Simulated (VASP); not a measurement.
# Zr6InO16 (a cell with a defect) in VASP: notebook

Zr6InO16 (a cell with a defect) is run at these levels: PBE; tasks: single point.

Everything below comes from runs of VASP 6.6.1. Logs are shortened: lines on timing, memory, paths and dates and some standing lists are left out, and cuts for length are marked.

**1. The cell of the first run**

The cell holds a defect, 23 atoms: a = 7.358 Å, b = 7.358 Å, c = 7.358 Å, α = 121.05°, β = 121.05°, γ = 88.20°.

**2. Single point, PBE, collinear spin**

The input, INCAR:

```
PREC = Accurate
ENCUT = 520
EDIFF = 1E-6
ISMEAR = -1
SIGMA = 0.01
LREAL = False
LASPH = True
NELM = 200
ALGO = Normal
ISIF = 2
LWAVE = False
LCHARG = True
ISPIN = 2
MAGMOM = 0.043 0.043 0.043 0.043 0.043 0.043 0.043 0.043 0.043 0.043 0.043 0.043 0.043 0.043 0.043 0.043 0.043 0.043 0.043 0.043 0.043 0.043 0.043
LORBIT = 11
NUPDOWN = 1.0
LMAXMIX = 4
GGA = PE
LELF = True
LVHAR = True
NELECT = 185.0
NBANDS = 112
GGA_COMPAT = False
```

The input, KPOINTS:

```
Automatic mesh
0
Gamma
  1 1 1
  0.25 0.25 0.25
```

The input, POSCAR:

```
Zr6InO16
1.0
   -3.6208091400      3.6208091400      5.2841687500
    3.6208091400     -3.6208091400      5.2841687500
    3.6208091400      3.6208091400     -5.2841687500
Zr In O
6 1 16
Direct
   -0.0079239636     -0.0040626720     -0.0174612904
   -0.0134944385      0.4825390254      0.4684009663
    0.4757303114     -0.0070066770      0.5053112244
    0.4669023943      0.4936321931     -0.0091475410
   -0.0042395997      0.0011938543      0.4939372474
    0.4910079310     -0.0082495361     -0.0104241893
   -0.0801656866      0.4720496947     -0.0975142534
    0.4283226236      0.0786329684      0.2587157908
    0.3220837536      0.6528904749      0.7466842066
    0.8213957504      0.1107558353      0.6808255847
    0.9458156611      0.6411642815      0.2827225795
    0.1306732200      0.3577502263      0.7523198254
    0.1066406191      0.9307789220      0.2543938287
    0.6211371629      0.3847249504      0.2102255243
    0.6556787472      0.9150365216      0.7980141698
    0.3521636477      0.0844361971      0.7226105820
    0.3630442104      0.6641229079      0.2437782457
    0.8398897912      0.1505557492      0.2944176174
    0.9073943804      0.6374099758      0.7391215324
    0.0933987678      0.3257911607      0.2255223814
    0.1271274444      0.9503648438      0.7921976523
    0.5862076018      0.3693169927      0.7687481975
    0.6583799599      0.8135760717      0.1981685508
```

Potentials or basis: VASP PAW PBE potentials, release 64 (Zr_sv, In_d, O).

The run is started by

```console
cat potpaw_PBE.64/Zr_sv/POTCAR potpaw_PBE.64/In_d/POTCAR potpaw_PBE.64/O/POTCAR > POTCAR
mpirun -np 1 vasp_std > vasp.out
```

OUTCAR:

```text
PREC = Accurate
   ENCUT = 520
   EDIFF = 1E-6
   ISMEAR = -1
   LREAL = False
   LASPH = True
   NELM = 200
   ISIF = 2
   ISPIN = 2
   LORBIT = 11
   NUPDOWN = 1.0
   GGA = PE
   NELECT = 185.0

 ion  position               nearest neighbor table
   1  0.992  0.996  0.983-  20 1.98  21 2.00  15 2.03  13 2.04  19 2.15  10 2.49   8 2.63  18 2.77
                             2 3.54   3 3.60   7 3.60   5 3.63   6 3.64   3 3.66   2 3.70   6 3.72
   2  0.987  0.483  0.468-   9 2.05  18 2.07  20 2.10  19 2.10  11 2.13  14 2.19  12 2.44  21 2.80
                             7 3.51   1 3.54   4 3.60   6 3.63   5 3.64   4 3.66   1 3.70   5 3.72
   3  0.476  0.993  0.505-  17 1.98  16 2.05   8 2.08  10 2.12  15 2.24  13 2.24  22 2.25  23 2.93
                             7 3.45   5 3.49   6 3.51   1 3.60   4 3.60   4 3.64   1 3.66   6 3.85
   4  0.467  0.494  0.991-  14 1.98  12 2.02  23 2.04  22 2.04  17 2.15   9 2.42  16 2.45  11 2.87
                             5 3.55   2 3.60   3 3.60   3 3.64   2 3.66   6 3.68   6 3.69   7 3.69
   5  0.996  0.001  0.494-  23 2.09  21 2.13  18 2.13  13 2.13  12 2.13  16 2.14  11 2.19  10 2.19
                             3 3.49   7 3.50   4 3.55   6 3.62   6 3.62   1 3.63   2 3.64   2 3.72
   6  0.491  0.992  0.990-   8 2.04   9 2.06  18 2.13  16 2.15  15 2.16  21 2.23  23 2.37  14 2.38
                             3 3.51   5 3.62   5 3.62   2 3.63   1 3.64   4 3.68   4 3.69   1 3.72
   7  0.920  0.472  0.902-  19 2.08  22 2.10  10 2.16  12 2.25  11 2.30  17 2.67  13 2.76  20 2.80
                             3 3.45   5 3.50   2 3.51   1 3.60   4 3.69   4 3.73   5 3.82   1 3.82
   8  0.428  0.079  0.259-   6 2.04   3 2.08   1 2.63
   9  0.322  0.653  0.747-   2 2.05   6 2.06   4 2.42
  10  0.821  0.111  0.681-   3 2.12   7 2.16   5 2.19   1 2.49
  11  0.946  0.641  0.283-   2 2.13   5 2.19   7 2.30   4 2.87
  12  0.131  0.358  0.752-   4 2.02   5 2.13   7 2.25   2 2.44
  13  0.107  0.931  0.254-   1 2.04   5 2.13   3 2.24   7 2.76
  14  0.621  0.385  0.210-   4 1.98   2 2.19   6 2.38
  15  0.656  0.915  0.798-   1 2.03   6 2.16   3 2.24
  16  0.352  0.084  0.723-   3 2.05   5 2.14   6 2.15   4 2.45
  17  0.363  0.664  0.244-   3 1.98   4 2.15   7 2.67
  18  0.840  0.151  0.294-   2 2.07   5 2.13   6 2.13   1 2.77
  19  0.907  0.637  0.739-   7 2.08   2 2.10   1 2.15
  20  0.093  0.326  0.226-   1 1.98   2 2.10   7 2.80
  21  0.127  0.950  0.792-   1 2.00   5 2.13   6 2.23   2 2.80
  22  0.586  0.369  0.769-   4 2.04   7 2.10   3 2.25
  23  0.658  0.814  0.198-   4 2.04   5 2.09   6 2.37   3 2.93

  LATTYP: Found a body centered tetragonal cell.
 ALAT       =     7.2416182800
 C/A-ratio  =     1.4593889227

  Lattice vectors:

 A1 = (  -3.6208091400,   3.6208091400,   5.2841687500)
 A2 = (   3.6208091400,  -3.6208091400,   5.2841687500)
 A3 = (   3.6208091400,   3.6208091400,  -5.2841687500)

Analysis of symmetry for initial positions (statically):
=====================================================================
 Subroutine PRICEL returns:
 Original cell was already a primitive cell.

 Routine SETGRP: Setting up the symmetry group for a
 body centered tetragonal supercell.

 Subroutine GETGRP returns: Found  1 space group operations
 (whereof  1 operations were pure point group operations)
 out of a pool of 16 trial point group operations.

The static configuration has the point symmetry C_1 .

Analysis of symmetry for dynamics (positions and initial velocities):
=====================================================================
 Subroutine PRICEL returns:
 Original cell was already a primitive cell.

 Routine SETGRP: Setting up the symmetry group for a
 body centered tetragonal supercell.

 Subroutine GETGRP returns: Found  1 space group operations
 (whereof  1 operations were pure point group operations)
 out of a pool of 16 trial point group operations.

The dynamic configuration has the point symmetry C_1 .

Analysis of structural, dynamic, and magnetic symmetry:
=====================================================================
 Subroutine PRICEL returns:
 Original cell was already a primitive cell.

 Routine SETGRP: Setting up the symmetry group for a
 body centered tetragonal supercell.

 Subroutine GETGRP returns: Found  1 space group operations
 (whereof  1 operations were pure point group operations)
 out of a pool of 16 trial point group operations.

The overall configuration has the point symmetry C_1 .

 Subroutine INISYM returns: Found  1 space group operations
 (whereof  1 operations are pure point group operations),
 and found     1 'primitive' translations

----------------------------------------------------------------------------------------

                                     Primitive cell

  volume of cell :     277.1073

  direct lattice vectors                    reciprocal lattice vectors
    -3.620809140  3.620809140  5.284168750     0.000000000  0.138090681  0.094622262
     3.620809140 -3.620809140  5.284168750     0.138090681  0.000000000  0.094622262
     3.620809140  3.620809140 -5.284168750     0.138090681  0.138090681  0.000000000

[... 82 lines left out ...]
  0.250000  0.250000  0.250000      2.000000
   k-points           NKPTS =      1   k-points in BZ     NKDIM =      1   number of bands    NBANDS=    112
   number of dos      NEDOS =    301   number of ions     NIONS =     23
   total plane-waves  NPLWV = 175616
   dimension x,y,z NGX =    56 NGY =   56 NGZ =   56
   dimension x,y,z NGXF=   112 NGYF=  112 NGZF=  112
   ions per type =               6   1  16
   NGX,Y,Z   is equivalent  to a cutoff of  12.65, 12.65, 12.65 a.u.
   NGXF,Y,Z  is equivalent  to a cutoff of  25.30, 25.30, 25.30 a.u.
 SYSTEM =  unknown system
   PREC   = accura    normal or accurate (medium, high low for compatibility)
   ISTART =      0    job   : 0-new  1-cont  2-samecut
   ICHARG =      2    charge: 1-file 2-atom 10-const
   ISPIN  =      2    spin polarized calculation?
   LNONCOLLINEAR =      F non collinear calculations
   LSORBIT =      F    spin-orbit coupling
   LASPH  =      T    aspherical Exc in radial PAW
   ENCUT  =  520.0 eV  38.22 Ry    6.18 a.u.  13.68 13.68 13.68*2*pi/ulx,y,z
   NELM   =    200;   NELMIN=  2; NELMDL= -5     # of ELM steps
   EDIFF  = 0.1E-05   stopping-criterion for ELM
   LREAL  =      F    real-space projection
   EDIFFG = 0.1E-04   stopping-criterion for IOM
   NSW    =      0    number of steps for IOM
   IBRION =     -1    ionic relax: 0-MD 1-quasi-New 2-CG
   NFREE  =      0    steps in history (QN), initial steepest desc. (CG)
   ISIF   =      2    stress and relaxation
   ISYM   =      2    0-nonsym 1-usesym 2-fastsym
   POTIM  = 0.5000    time-step for ionic-motion
   TEBEG  =    0.0;   TEEND  =   0.0 temperature during run
   PSTRESS=    0.0 pullay stress
   NELECT =     185.0000    total number of electrons
   NUPDOWN=       1.0000    fix difference up-down
   EMIN   =  10.00;   EMAX   =-10.00  energy-range for DOS
   EFERMI =   0.00;   METHOD = LEGACY
   ISMEAR =    -1;   SIGMA  =   0.01  broadening in eV -4-tet -1-fermi 0-gaus
   EFERMI_NEDOS =   21; number of points for ismear=-14 and -15
   IALGO  =     38    algorithm
   IMIX   =      4    mixing-type and parameters
     AMIX     =   0.40;   BMIX     =  1.00
     AMIX_MAG =   1.60;   BMIX_MAG =  1.00
  volume/ion in A,a.u.               =      12.05        81.30
  Fermi-wavevector in a.u.,A,eV,Ry     =   1.430813  2.703844 27.854184  2.047225
  Thomas-Fermi vector in A             =   2.550617
   LORBIT       =     11    0 simple, 1 ext, 2 COOP (PROOUT), +10 PAW based schemes
   GGA     = PE    functional components
   LHFCALC =     F    Hartree Fock is set to
   AEXX    =    0.0000 exact exchange contribution
   IVDW    =     0    specifies the selected vdW correction
   LEPSILON=     F    determine dielectric tensor
   LRPA    =     F    only Hartree local field effects (RPA)
 spin polarized calculation
  energy-cutoff  :      520.00
  volume of cell :      277.11
 maximum number of plane-waves:      7420
 NGX is ok and might be reduce to    54
   NGX = 27   NGY = 27   NGZ = 27

 number of electron     185.0000007 magnetization       1.0000001

 Free energy of the ion-electron system (eV)
  ---------------------------------------------------
  ext. energy  EPLUGINS =         0.00000000
  ---------------------------------------------------
  free energy    TOTEN  =      -171.07029314 eV

  energy without entropy =     -171.07024374  energy(sigma->0) =     -171.07026844

 E-fermi :   5.2972     XC(G=0): -11.1485

 val. band max:        5.2149817451   @ k =   0.2500   0.2500   0.2500
 cond. band min:       5.3794835390   @ k =   0.2500   0.2500   0.2500
 fundamental gap:      0.1645017940
 Fermi energy:         5.4351447052

 spin component 1

 k-point     1 :       0.2500    0.2500    0.2500
  band No.  band energies     occupation
      1     -42.5271      1.00000
      2     -42.4865      1.00000
      3     -42.4373      1.00000
      4     -42.2633      1.00000
      5     -42.2483      1.00000
      6     -42.2330      1.00000
[... 96 lines left out ...]
    103      10.6095      0.00000
    104      10.6851      0.00000
 Fermi energy:         5.2972326432

 spin component 2

 k-point     1 :       0.2500    0.2500    0.2500
  band No.  band energies     occupation
      1     -42.5310      1.00000
      2     -42.4910      1.00000
      3     -42.4424      1.00000
      4     -42.2670      1.00000
      5     -42.2519      1.00000
      6     -42.2334      1.00000
[... 96 lines left out ...]
    103      10.6240      0.00000
    104      10.7084      0.00000
 [bands above 104 left out]

------------------------ aborting loop because EDIFF is reached ----------------------------------------

  FORCE on cell =-STRESS in cart. coord.  units (eV):
  Direction    XX          YY          ZZ          XY          YZ          ZX
  --------------------------------------------------------------------------------------
  -------------------------------------------------------------------------------------
  Total       62.5780462     59.5565671     53.7546005     -2.1195211      1.1130480      0.1324489
  in kB      361.8133994    344.3438283    310.7980499    -12.2546353      6.4354149      0.7657923
  external PRESSURE =     338.9850925 kB  Pullay stress =       0.0000000 kB

 VOLUME and BASIS-vectors are now :
 -----------------------------------------------------------------------------
  energy-cutoff  :      520.00
  volume of cell :      277.11
      direct lattice vectors                 reciprocal lattice vectors
    -3.620809140  3.620809140  5.284168750     0.000000000  0.138090681  0.094622262
     3.620809140 -3.620809140  5.284168750     0.138090681  0.000000000  0.094622262
     3.620809140  3.620809140 -5.284168750     0.138090681  0.138090681  0.000000000

 POSITION                                       TOTAL-FORCE (eV/Angst)
 -----------------------------------------------------------------------------------
      3.57157      3.54360      5.31310        -0.065269     -0.082955     -0.022510
     -0.12878      3.52076      5.28757         0.052895     -0.160417     -0.148689
      3.70255     -0.04328      5.09083         0.007260     -0.028011      0.109174
      3.68447      3.49090     -0.16020        -0.048461     -0.184732      0.047423
     -1.81268      5.38959      2.65803         0.000264     -0.048038      0.109307
      5.39616      1.76997      2.60606        -0.051165     -0.063206      0.063155
[... 15 lines left out ...]
      1.99817      3.56881      0.98696        -0.040663     -0.090948      0.046833
      1.27947      0.15559      6.73091         0.062430      0.133217     -0.027663
 -----------------------------------------------------------------------------------
    total drift:                                0.000203      0.000067     -0.000294

  FREE ENERGIE OF THE ION-ELECTRON SYSTEM (eV)
  ---------------------------------------------------
  free  energy   TOTEN  =      -171.0702931437 eV

  energy  without entropy=     -171.0702437377  energy(sigma->0) =     -171.07026844

 total charge

# of ion       s       p       d       tot
------------------------------------------
    1        2.215   6.074   1.650   9.939
    2        2.199   6.070   1.547   9.816
    3        2.205   6.076   1.588   9.868
    4        2.214   6.077   1.632   9.924
    5        2.199   6.092   1.542   9.834
    6        2.190   6.068   1.513   9.771
[... 15 lines left out ...]
   22        1.573   3.526   0.000   5.099
   23        1.585   3.508   0.000   5.093
--------------------------------------------------
tot         39.082  93.616  19.526 152.224

 magnetization (x)

# of ion       s       p       d       tot
------------------------------------------
    1       -0.000   0.001  -0.002  -0.001
    2       -0.001   0.001  -0.008  -0.008
    3       -0.000   0.001  -0.007  -0.007
    4        0.000   0.001  -0.009  -0.007
    5       -0.001  -0.000  -0.008  -0.009
    6       -0.001   0.001  -0.007  -0.007
[... 15 lines left out ...]
   22        0.000   0.021   0.000   0.022
   23        0.003   0.217   0.000   0.220
--------------------------------------------------
tot          0.008   0.890  -0.040   0.858
```

Run time: 4.5 min. Hardware: 1 thread of Intel Xeon 8259CL, shared host; peak memory 0.57 GiB.

What came out:

- Free energy: -171.0703 eV
- Largest force: 1.370 eV/Å
- Net moment: 1.00 μB per cell
- Site moments: Zr -0.00, -0.01 (each value once); In -0.00; O +0.17, +0.01, +0.02, +0.23, +0.00, +0.03, +0.04, +0.11, +0.22 (each value once) μB
- Valence electrons inside the program's atomic spheres: Zr 9.94, 9.82, 9.87, 9.92, 9.83, 9.77; In 11.34; O 5.07, 5.11, 5.12, 5.04, 5.15, 5.13, 5.10, 5.17, 5.09 (each value once)

Forces in eV/Å, atoms in the order of the input:
```
Zr  -0.065 -0.083 -0.023
Zr   0.053 -0.160 -0.149
Zr   0.007 -0.028  0.109
Zr  -0.048 -0.185  0.047
Zr   0.000 -0.048  0.109
Zr  -0.051 -0.063  0.063
In   0.703  1.175 -0.008
O   -0.116 -0.099 -0.040
O    0.062  0.094 -0.216
O    0.031  0.068 -0.024
O   -0.272 -0.016  0.229
O   -0.058 -0.062 -0.145
O    0.035 -0.079  0.021
O   -0.019 -0.037  0.162
O   -0.061 -0.041 -0.030
O   -0.020 -0.033  0.023
O   -0.043 -0.228 -0.023
O    0.005 -0.090  0.000
O   -0.007  0.010 -0.104
O    0.046 -0.028  0.020
O   -0.206 -0.109 -0.042
O   -0.041 -0.091  0.047
O    0.062  0.133 -0.028
```

Caveat: the k points lie up to 1.05 Å⁻¹ apart, too coarse for converged energies, forces and pressures; the cell carries a net charge on a neutralising background, which shifts energy and pressure; the cell is charged against a uniform background, so pressure and absolute levels hang on convention; spin-orbit coupling is left out, which moves the levels of the heavy elements; the total moment is fixed, so each spin has its own Fermi level and the state may be an excited one.

**3. Single point, PBE, collinear spin**

The input, INCAR:

```
ALGO = Normal
EDIFF = 1E-6
ENCUT = 520
GGA = PE
GGA_COMPAT = F
ISIF = 2
ISMEAR = -1
ISPIN = 2
LASPH = T
LCHARG = F
LMAXMIX = 4
LORBIT = 11
LREAL = F
LWAVE = F
MAGMOM = 0.043 0.043 0.043 0.043 0.043 0.043 0.043 0.043 0.043 0.043 0.043 0.043 0.043 0.043 0.043 0.043 0.043 0.043 0.043 0.043 0.043 0.043 0.043
NBANDS = 112
NELECT = 185.0
NELM = 200
NUPDOWN = 1.0
PREC = Accurate
SIGMA = 0.01
```

KPOINTS is that of step 2.

The input, POSCAR:

```
Zr6InO16
1.0
   -3.6208091400      3.6208091400      5.2841687500
    3.6208091400     -3.6208091400      5.2841687500
    3.6208091400      3.6208091400     -5.2841687500
Zr In O
6 1 16
Direct
   -0.0008546442     -0.0030497337     -0.0117998487
    0.0176479403      0.4912481588      0.4926053628
    0.4769364202      0.0022673797      0.5150856971
    0.4984242873      0.4978135123      0.0224360072
   -0.0228398469     -0.0180005970      0.4852481675
    0.4956397363     -0.0064491421     -0.0073083112
   -0.4427295790      0.4681422379     -0.4590349659
    0.4207228603      0.1057871772      0.2784394209
    0.3465548001      0.6473825868      0.6736077229
    0.8149690283      0.0804221640      0.6543192166
    0.8887482500      0.6440630247      0.3107812250
    0.1669440020      0.4018452263      0.7651128223
    0.1012159221      0.9104056326      0.2420976821
    0.5889242930      0.3540135404      0.2159398548
    0.6635328450      0.9348409869      0.8153625021
    0.3428484246      0.0867337099      0.7208459212
    0.4063638993      0.6679800086      0.2890340141
    0.8527686158      0.1521872259      0.3036690026
    0.8821177088      0.6352032857      0.7137940444
    0.0884857200      0.3207556264      0.2191211879
    0.1444650920      0.9346427538      0.8047354576
    0.5860650670      0.3666834400      0.7704045953
    0.6188063865      0.8117988843      0.1461786522
```

Potentials or basis: VASP PAW PBE potentials, release 64 (Zr_sv, In_d, O).

The run is started by

```console
cat potpaw_PBE.64/Zr_sv/POTCAR potpaw_PBE.64/In_d/POTCAR potpaw_PBE.64/O/POTCAR > POTCAR
mpirun -np 1 vasp_std > vasp.out
```

It took 3.8 min on 1 thread of Intel Xeon 8259CL, shared host; peak memory 0.57 GiB.

The run converged. Its results:

```yaml
Free_energy: -171.1202 eV
Largest_force: 1.494 eV/Å
Net_moment: 1.00 μB per cell
Site_moments: Zr -0.01; In -0.00; O +0.00, +0.03, +0.13, +0.14, +0.04, +0.06, +0.02, +0.21, +0.01 (each value once) μB
Valence_electrons_inside_the_program's_atomic_spheres: Zr 9.95, 9.83, 9.86, 9.92, 9.78, 9.82; In 11.36; O 5.12, 5.09, 5.10, 5.07, 5.13, 5.15, 5.04, 5.11 (each value once)
```

Forces on the atoms (eV/Å):
```
Zr  -0.105  0.078 -0.008
Zr   0.071  0.151 -0.081
Zr   0.020  0.044  0.116
Zr  -0.049  0.158  0.038
Zr  -0.004  0.034  0.000
Zr  -0.014  0.059  0.033
In   0.718 -1.310 -0.053
O    0.008 -0.052 -0.028
O   -0.283  0.022  0.278
O   -0.083  0.153 -0.053
O    0.020 -0.056 -0.187
O   -0.003  0.058  0.206
O   -0.046  0.062 -0.041
O    0.000  0.046 -0.153
O    0.029  0.047  0.020
O    0.030  0.026  0.003
O   -0.001  0.181  0.010
O   -0.011  0.079  0.039
O   -0.019  0.008 -0.143
O    0.055  0.049  0.031
O   -0.316  0.141 -0.094
O   -0.037  0.075  0.050
O    0.020 -0.055  0.018
```

Caveat: the k points lie up to 1.05 Å⁻¹ apart, too coarse for converged energies, forces and pressures; the cell carries a net charge on a neutralising background, which shifts energy and pressure; the cell is charged against a uniform background, so pressure and absolute levels hang on convention; spin-orbit coupling is left out, which moves the levels of the heavy elements; the total moment is fixed, so each spin has its own Fermi level and the state may be an excited one.
